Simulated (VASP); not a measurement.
**What goes wrong when the modes of BPO4 are computed with a bad input**

Some phonon runs on BPO4 get a fault in the input on purpose. Which of them show, and how? The starting structure is a measured crystal structure from the Crystallography Open Database.

Method: Kohn-Sham DFT with plane waves and PAW; LDA, in VASP 6.6.1.

The database entry behind the starting cell is an old determination (1934), so it need not match the best structure at ambient conditions.

**1. Set-up**

The structure is tetragonal, space group I-4 (No. 82). The conventional cell has a = 4.332 Å, b = 4.332 Å, c = 6.640 Å, α = 90.00°, β = 90.00°, γ = 90.00°. Nearest to P lie 4 O at 1.54 Å. Nearest to O lie 1 B at 1.44 Å and 1 P at 1.54 Å. B has 4 O at 1.44 Å nearest. Farther neighbours and most contacts between anions are not listed.

Structure file:

```cif
data_structure
_symmetry_space_group_name_H-M 'I-4'
_symmetry_Int_Tables_number 82
_cell_length_a 4.3320
_cell_length_b 4.3320
_cell_length_c 6.6400
_cell_angle_alpha 90.000
_cell_angle_beta 90.000
_cell_angle_gamma 90.000
_cell_volume 124.61
loop_
_atom_site_label
_atom_site_type_symbol
_atom_site_symmetry_multiplicity
_atom_site_Wyckoff_symbol
_atom_site_fract_x
_atom_site_fract_y
_atom_site_fract_z
_atom_site_occupancy
P1 P 2 a 0.00000 0.00000 0.00000 1
O1 O 8 g 0.24000 0.63800 0.36900 1
B1 B 2 c 0.00000 0.50000 0.25000 1
```

**2. Reference modes**

The cell comes from a relaxation at this level, not shown (61.75 Å³).

Input file INCAR:

```
SYSTEM = BPO4
PREC = Accurate
ENCUT = 520
EDIFF = 1E-08
NELM = 100
ISMEAR = 0
SIGMA = 0.03
LREAL = .FALSE.
ALGO = Normal
GGA = CA
NBANDS = 22
LORBIT = 11
LWAVE = .FALSE.
LCHARG = .FALSE.
KPAR = 4
IBRION = 8
LEPSILON = .TRUE.
ISIF = 2
```

Input file POSCAR:

```
BPO4
1.0
   -2.1583915058      2.1583915054      3.3139710465
    2.1583915058     -2.1583915054      3.3139710465
    2.1583915054      2.1583915058     -3.3139710465
P O B
1 4 1
Direct
    0.0000000000      0.0000000000      0.0000000000
    0.0132961121      0.6138199465      0.8809516569
    0.8676555448      0.9867038879      0.6005238344
    0.7328682896      0.1323444552      0.1190483431
    0.3861800535      0.2671317104      0.3994761656
    0.7500000000      0.2500000000      0.5000000000
```

Input file KPOINTS:

```
Automatic mesh
0
Gamma
8 8 8
0 0 0
```

Potentials, in the order of the species: P, O and B (LDA family, release 64).

Launch:

```console
$ mpirun -np 4 vasp_std
```

Output:

```text
[banner, memory and clock lines left out]
running    4 mpi-ranks, on    1 nodes
 distrk:  each k-point on    1 cores,    4 groups
 distr:  one band on    1 cores,    1 groups

 POSCAR found type information on POSCAR P O B
 POSCAR found :  3 types and       6 ions
 LDA part: xc-table for (Slater(with rela. corr.)+CA(PZ))
 , standard interpolation
 POSCAR, INCAR and KPOINTS ok, starting setup
 FFT: planning ... GRIDC
 FFT: planning ... GRID_SOFT
 FFT: planning ... GRID
 WAVECAR not read
 entering main loop
       N       E                     dE             d eps       ncg     rms          rms(c)
DAV:   1     0.173235087888E+03    0.17324E+03   -0.17692E+04  3440   0.137E+03
DAV:   2    -0.468192160965E+02   -0.22005E+03   -0.21227E+03  4636   0.316E+02
DAV:   3    -0.557138893922E+02   -0.88947E+01   -0.88620E+01  4362   0.662E+01
DAV:   4    -0.557965013769E+02   -0.82612E-01   -0.82570E-01  4242   0.718E+00
DAV:   5    -0.557976839076E+02   -0.11825E-02   -0.11824E-02  4344   0.847E-01    0.245E+01
DAV:   6    -0.509047891478E+02    0.48929E+01   -0.16435E+01  4272   0.280E+01    0.115E+01
DAV:   7    -0.508232910510E+02    0.81498E-01   -0.64188E-01  4362   0.536E+00    0.402E+00
DAV:   8    -0.507802514069E+02    0.43040E-01   -0.42014E-02  4356   0.167E+00    0.968E-01
DAV:   9    -0.507765675269E+02    0.36839E-02   -0.60952E-03  4320   0.590E-01    0.174E-01
DAV:  10    -0.507766288682E+02   -0.61341E-04   -0.26746E-04  4224   0.111E-01    0.102E-01
DAV:  11    -0.507766415788E+02   -0.12711E-04   -0.21308E-05  4332   0.378E-02    0.336E-02
DAV:  12    -0.507766431962E+02   -0.16174E-05   -0.30022E-06  4200   0.124E-02    0.231E-03
DAV:  13    -0.507766433039E+02   -0.10766E-06   -0.39723E-07  4260   0.485E-03    0.192E-03
DAV:  14    -0.507766432991E+02    0.48303E-08   -0.56533E-08  4332   0.181E-03
   1 F= -.50776643E+02 E0= -.50776643E+02  d E =-.300581E-19
 Linear response reoptimize wavefunctions to high precision
DAV:   1    -0.507766432997E+02   -0.66393E-09   -0.26461E-09  3018   0.388E-04
DAV:   2    -0.507766432998E+02   -0.37289E-10   -0.18862E-10  2886   0.109E-04
 Linear response G [H, r] |phi>, progress :
  Direction:   1
       N       E                     dE             d eps       ncg     rms
RMM:   1    -0.128087020787E+03   -0.12809E+03    0.86223E+01  8147   0.102E+02
RMM:   2    -0.115211965957E+03    0.12875E+02   -0.92349E+00  5911   0.216E+01
RMM:   3    -0.115303688282E+03   -0.91722E-01   -0.16307E-01  6162   0.247E+00
RMM:   4    -0.115305998996E+03   -0.23107E-02   -0.34631E-03  6462   0.348E-01
RMM:   5    -0.115305999469E+03   -0.47336E-06   -0.87445E-05  6514   0.580E-02
RMM:   6    -0.115305996308E+03    0.31610E-05    0.83658E-05  6541   0.104E-02
RMM:   7    -0.115305994543E+03    0.17647E-05    0.10482E-04  6545   0.266E-03
RMM:   8    -0.115305993897E+03    0.64627E-06    0.11160E-04  6000   0.133E-03
RMM:   9    -0.115305993921E+03   -0.23732E-07    0.11321E-04  5147   0.112E-03
RMM:  10    -0.115305994153E+03   -0.23209E-06    0.12828E-04  4623   0.110E-03
RMM:  11    -0.115305995044E+03   -0.89077E-06    0.11977E-04  4518   0.110E-03
RMM:  12    -0.115305995340E+03   -0.29630E-06    0.41506E-04  4519   0.111E-03
 Linear response G [H, r] |phi>, progress :
  Direction:   2
       N       E                     dE             d eps       ncg     rms
RMM:   1    -0.128297122190E+03   -0.12830E+03    0.88527E+01  8189   0.102E+02
RMM:   2    -0.114971986144E+03    0.13325E+02   -0.95884E+00  5921   0.219E+01
RMM:   3    -0.115068936294E+03   -0.96950E-01   -0.17746E-01  6150   0.255E+00
RMM:   4    -0.115071348259E+03   -0.24120E-02   -0.38724E-03  6437   0.360E-01
RMM:   5    -0.115071353906E+03   -0.56469E-05   -0.34595E-04  6517   0.599E-02
RMM:   6    -0.115071334353E+03    0.19553E-04   -0.19897E-06  6541   0.106E-02
RMM:   7    -0.115071329097E+03    0.52561E-05    0.54243E-05  6544   0.274E-03
RMM:   8    -0.115071326947E+03    0.21495E-05    0.75967E-05  6060   0.139E-03
RMM:   9    -0.115071326683E+03    0.26448E-06    0.79897E-05  5140   0.119E-03
RMM:  10    -0.115071325786E+03    0.89683E-06    0.96462E-05  4592   0.116E-03
RMM:  11    -0.115071326530E+03   -0.74453E-06    0.57749E-05  4486   0.116E-03
RMM:  12    -0.115071326025E+03    0.50510E-06    0.33005E-05  4473   0.117E-03
 Linear response G [H, r] |phi>, progress :
  Direction:   3
       N       E                     dE             d eps       ncg     rms
RMM:   1    -0.128286701021E+03   -0.12829E+03    0.82674E+01  8159   0.101E+02
RMM:   2    -0.115141826696E+03    0.13145E+02   -0.88812E+00  5894   0.211E+01
RMM:   3    -0.115227167714E+03   -0.85341E-01   -0.14727E-01  6127   0.238E+00
RMM:   4    -0.115229395483E+03   -0.22278E-02   -0.28399E-03  6475   0.331E-01
RMM:   5    -0.115229428712E+03   -0.33230E-04   -0.11815E-04  6514   0.550E-02
RMM:   6    -0.115229430011E+03   -0.12990E-05   -0.87869E-06  6530   0.974E-03
RMM:   7    -0.115229429962E+03    0.49213E-07   -0.52550E-06  6542   0.253E-03
RMM:   8    -0.115229429962E+03    0.86601E-10   -0.51315E-06  5952   0.129E-03
RMM:   9    -0.115229429957E+03    0.48875E-08   -0.52213E-06  5136   0.110E-03
RMM:  10    -0.115229429983E+03   -0.25501E-07   -0.58760E-06  4565   0.108E-03
RMM:  11    -0.115229429987E+03   -0.46494E-08    0.20263E-06  4509   0.108E-03
[...]
RMM:  11    -0.366771024955E+00    0.14305E-08    0.20746E-08 21249   0.538E-05    0.515E-06
 first order change of Fermi-energy  -0.16626E+01
 force on displaced ion       2 direction 1 : -37.428   3.488 -22.471
 Born effective charge ion    2 direction 1 :  -2.112   0.016  -0.868
 Linear response progress:
  Degree of freedom:   4/  7
       N       E                     dE             d eps       ncg     rms          rms(c)
RMM:   1    -0.374886636241E+00   -0.37489E+00    0.23462E-01 22691   0.384E+00
RMM:   2    -0.360790399219E+00    0.14096E-01   -0.10205E-02 18913   0.651E-01    0.324E-01
RMM:   3    -0.361657348711E+00   -0.86695E-03   -0.27653E-03 19561   0.309E-01    0.160E-01
RMM:   4    -0.362907285342E+00   -0.12499E-02   -0.40689E-04 17304   0.125E-01    0.631E-02
RMM:   5    -0.363559038263E+00   -0.65175E-03   -0.13028E-04 19856   0.598E-02    0.183E-02
RMM:   6    -0.363466029050E+00    0.93009E-04   -0.73451E-06 20206   0.193E-02    0.362E-03
RMM:   7    -0.363503690486E+00   -0.37661E-04   -0.13725E-06 20556   0.605E-03    0.868E-04
RMM:   8    -0.363499447194E+00    0.42433E-05    0.15143E-08 20859   0.993E-04    0.445E-04
RMM:   9    -0.363498528748E+00    0.91845E-06   -0.17921E-08 20752   0.475E-04    0.152E-04
RMM:  10    -0.363498959854E+00   -0.43111E-06   -0.25226E-08 21070   0.285E-04    0.520E-05
RMM:  11    -0.363499004198E+00   -0.44345E-07   -0.23422E-08 20596   0.123E-04    0.116E-05
RMM:  12    -0.363498982490E+00    0.21708E-07   -0.28584E-08 21086   0.489E-05    0.366E-06
RMM:  13    -0.363498994929E+00   -0.12439E-07   -0.25581E-08 20736   0.377E-05    0.145E-06
RMM:  14    -0.363499000368E+00   -0.54388E-08   -0.25652E-08 18691   0.359E-05    0.424E-07
 first order change of Fermi-energy   0.16231E+01
 force on displaced ion       2 direction 2 :   3.486 -17.202   2.567
 Born effective charge ion    2 direction 2 :  -0.003  -1.082   0.004
 Linear response progress:
  Degree of freedom:   5/  7
       N       E                     dE             d eps       ncg     rms          rms(c)
RMM:   1    -0.373385566338E+00   -0.37339E+00    0.30158E-01 22098   0.391E+00
RMM:   2    -0.363525049414E+00    0.98605E-02   -0.11481E-02 18876   0.667E-01    0.353E-01
RMM:   3    -0.364417141262E+00   -0.89209E-03   -0.19431E-03 18221   0.255E-01    0.201E-01
RMM:   4    -0.366337169507E+00   -0.19200E-02   -0.15057E-03 19607   0.203E-01    0.544E-02
RMM:   5    -0.366388715181E+00   -0.51546E-04   -0.61027E-05 20186   0.450E-02    0.965E-03
RMM:   6    -0.366440548140E+00   -0.51833E-04   -0.23787E-06 20981   0.835E-03    0.422E-03
RMM:   7    -0.366422522167E+00    0.18026E-04   -0.26231E-07 20840   0.358E-03    0.672E-04
RMM:   8    -0.366423521658E+00   -0.99949E-06   -0.48856E-09 21268   0.513E-04    0.369E-04
RMM:   9    -0.366424030663E+00   -0.50901E-06   -0.49457E-09 21171   0.271E-04    0.706E-05
RMM:  10    -0.366423841810E+00    0.18885E-06    0.33121E-09 21123   0.924E-05    0.163E-05
RMM:  11    -0.366423906383E+00   -0.64574E-07   -0.37461E-09 21332   0.554E-05    0.651E-06
RMM:  12    -0.366423951032E+00   -0.44649E-07   -0.31529E-08 21209   0.409E-05    0.236E-06
RMM:  13    -0.366423937382E+00    0.13650E-07   -0.28319E-08 19627   0.371E-05    0.469E-07
RMM:  14    -0.366423943510E+00   -0.61274E-08   -0.65310E-09 16722   0.361E-05    0.174E-07
 first order change of Fermi-energy  -0.18905E+01
 force on displaced ion       2 direction 3 : -22.470   2.571 -24.992
 Born effective charge ion    2 direction 3 :  -0.897   0.002  -1.643
 Linear response progress:
  Degree of freedom:   6/  7
       N       E                     dE             d eps       ncg     rms          rms(c)
RMM:   1    -0.594790568259E-01   -0.59479E-01    0.26756E-02 33068   0.205E+00
RMM:   2    -0.405299475677E-01    0.18949E-01   -0.56220E-03 20116   0.563E-01    0.182E-01
RMM:   3    -0.401928137945E-01    0.33713E-03   -0.43151E-04 19768   0.136E-01    0.101E-01
RMM:   4    -0.401619504998E-01    0.30863E-04   -0.22388E-04 19499   0.924E-02    0.228E-02
RMM:   5    -0.401837558391E-01   -0.21805E-04   -0.11184E-05 20046   0.209E-02    0.700E-03
RMM:   6    -0.401647696182E-01    0.18986E-04   -0.29947E-06 20001   0.107E-02    0.139E-03
RMM:   7    -0.401667261454E-01   -0.19565E-05   -0.14827E-08 20491   0.205E-03    0.703E-04
RMM:   8    -0.401663403282E-01    0.38582E-06   -0.12225E-07 20868   0.682E-04    0.232E-04
RMM:   9    -0.401658380669E-01    0.50226E-06   -0.10254E-07 20747   0.376E-04    0.526E-05
RMM:  10    -0.401659459090E-01   -0.10784E-06   -0.15226E-08 20825   0.828E-05    0.135E-05
RMM:  11    -0.401659975787E-01   -0.51670E-07    0.41690E-09 20922   0.280E-05    0.375E-06
RMM:  12    -0.401660148167E-01   -0.17238E-07    0.17835E-08 20266   0.176E-05    0.819E-07
RMM:  13    -0.401660216310E-01   -0.68143E-08    0.18239E-08 17992   0.145E-05    0.403E-07
 first order change of Fermi-energy  -0.44822E-01
 force on displaced ion       6 direction 1 : -29.036  -0.003  -0.000
 Born effective charge ion    6 direction 1 :   2.681  -0.523  -0.000
 Linear response progress:
  Degree of freedom:   7/  7
       N       E                     dE             d eps       ncg     rms          rms(c)
RMM:   1    -0.541060841379E-01   -0.54106E-01    0.63484E-02 18988   0.202E+00
RMM:   2    -0.402343541179E-01    0.13872E-01   -0.49606E-03 11586   0.532E-01    0.174E-01
RMM:   3    -0.399058561193E-01    0.32850E-03   -0.33981E-04 11552   0.121E-01    0.985E-02
RMM:   4    -0.398765622284E-01    0.29294E-04   -0.24973E-04 11385   0.959E-02    0.177E-02
RMM:   5    -0.398818780292E-01   -0.53158E-05   -0.94257E-06 11863   0.159E-02    0.691E-03
RMM:   6    -0.398653141160E-01    0.16564E-04   -0.32180E-06 11666   0.939E-03    0.119E-03
RMM:   7    -0.398672886970E-01   -0.19746E-05   -0.31245E-07 11769   0.208E-03    0.606E-04
RMM:   8    -0.398660251377E-01    0.12636E-05   -0.23174E-08 12188   0.753E-04    0.967E-05
RMM:   9    -0.398661751446E-01   -0.15001E-06    0.87916E-09 11789   0.124E-04    0.350E-05
RMM:  10    -0.398662617512E-01   -0.86607E-07    0.95949E-09 12167   0.522E-05    0.692E-06
RMM:  11    -0.398662787313E-01   -0.16980E-07    0.14642E-08 11946   0.261E-05    0.384E-06
RMM:  12    -0.398662702596E-01    0.84717E-08    0.95105E-08 12257   0.189E-05    0.726E-07
 first order change of Fermi-energy   0.16824E+01
 force on displaced ion       6 direction 3 :   0.000  -0.000 -29.284
 Born effective charge ion    6 direction 3 :   0.000   0.000   2.805
 Born effective charges drift removed
 Linear response finished
```

Run time: 12 min. Hardware: 4 MPI ranks of Intel Xeon Platinum 8488C (Sapphire Rapids), shared host; peak memory 3.4 GiB; 48 min of CPU time.

Lines that name or quote the potential files are left out of all logs, and their timing lines are given in words.

(Part 1 of 3 ends here.)

[Lines on the potential files, build, host, timing and source positions are cut from VASP's logs without a mark.]

[Logs are printed without paths, hosts, clocks, repeated set-up lines and the standing remarks that a program may print on its own settings, such as how far it seeks lower states.]

[Hosts, paths, dates, database ids (printed as entryN), source tags and the programs' standing remarks are cut or masked in the printed files.]
